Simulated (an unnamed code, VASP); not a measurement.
## CaBr: VASP beside the unnamed code

```
CELL_PARAMETERS angstrom
3.93351 0.01876 0.11751
-1.95051 3.43117 -0.10218
0.13023 -0.05557 4.34998
ATOMIC_POSITIONS crystal
Ca 0.02502 0.02122 0.00931
Br 0.30831 0.64544 0.49069
```

Change from the starting cell: all atoms moved at random, cell strained at random.

Alike in both runs: task single point; functional PBE; k mesh 10 × 10 × 8; occupations gaussian, width 0.1 eV; no spin polarisation.

```csv
,VASP,unnamed code
version,VASP 6.6.1,unnamed code
potentials or method,"VASP PAW PBE potentials, release 64 (Ca_sv, Br)","scalar-relativistic, plane waves, PAW"
plane-wave cutoff (eV),520,420
valence electrons in the cell,17,17
```

```csv
,VASP,unnamed code,unnamed code less VASP
gap on the k mesh at the Fermi level (eV),none,none,-
pressure (GPa),0.5,0.4,-0.06
largest component of the traceless stress (GPa),0.89,0.87,-0.020
rms of the force components (eV/Å),0.120,0.118,-0.0025
```

Atom by atom the forces differ by 0.003 eV/Å (rms over components). A gap of «none» marks a metal or a gap that the smearing closes. With one functional, cell and mesh, what is left measures potentials, basis and numerics.

Caveats: an odd number of electrons without spin polarisation forces a metal; a magnetic or distorted state may lie lower.

How long it took:

|  | VASP | unnamed code |
| --- | --- | --- |
| wall time | not given | 41 s |
| run on | 1 core | 1 thread |
| processor | Intel Xeon 6975P-C (Granite Rapids) | not recorded |
| launch command | `mpirun -np 1 vasp_std > vasp.out` | `dft run input.yaml --threads 1 --pin off --max-ram 1331MiB --backend cpu --events-out ev --progress --plain --runs-dir out` |

Each time is that of a single run on a host shared with other jobs, which can slow it. A time includes anything else that the run computed. The unnamed code was a development build. These times show the scale of the cost.
